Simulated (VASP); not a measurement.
Here is a VASP 6.6.1 calculation.

INCAR

```
SYSTEM = Na2H6PtO6
  PREC = Accurate
  ENCUT = 520
  EDIFF = 1E-8
  ISMEAR = -1
  SIGMA = 0.02
  LREAL = Auto
  LASPH = .True.
  NELM = 60
  ALGO = Normal
  ISIF = 2
  LWAVE = .False.
  LCHARG = .False.
  GGA = PE
  LEFG = .True.
  NBANDS = 46
```

The input KPOINTS:

```
regular mesh
0
Gamma
  5 5 5
  0 0 0
```

Contents of POSCAR:

```
Na2H6PtO6
1.0
    5.9176703887      0.0000000000      0.0000000000
   -2.9588351943      5.1248528878      0.0000000000
    0.0000000000      0.0000000000      4.6162330000
Na H Pt O
2 6 1 6
Direct
    0.6666666667      0.3333333333      0.9541320000
    0.3333333333      0.6666666667      0.0458680000
    0.1849600000      0.3246120000      0.5933310000
    0.1396520000      0.8150400000      0.5933310000
    0.6753880000      0.8603480000      0.5933310000
    0.8150400000      0.6753880000      0.4066690000
    0.8603480000      0.1849600000      0.4066690000
    0.3246120000      0.1396520000      0.4066690000
    0.0000000000      0.0000000000      0.0000000000
    0.2793500000      0.2947180000      0.7517890000
    0.0153680000      0.7206500000      0.7517890000
    0.7052820000      0.9846320000      0.7517890000
    0.7206500000      0.7052820000      0.2482110000
    0.9846320000      0.2793500000      0.2482110000
    0.2947180000      0.0153680000      0.2482110000
```

Potentials or basis: VASP PAW PBE potentials, release 64 (Na_pv, H, Pt, O).

Launch:

```bash
$ cat potpaw_PBE.64/Na_pv/POTCAR potpaw_PBE.64/H/POTCAR potpaw_PBE.64/Pt/POTCAR potpaw_PBE.64/O/POTCAR > POTCAR
$ mpirun -np 1 vasp_std > vasp.out
```

(1) Estimate the pressure.

(2) Predict the largest force.

Results:

(1) -0.3 GPa.

(2) 0.096 eV/Å.

Timing: the VASP run behind this (15 atoms in its input) took 3.2 min of wall time on one MPI rank of AMD EPYC 9R45 (Zen 5). The host was shared, so the time is rough.
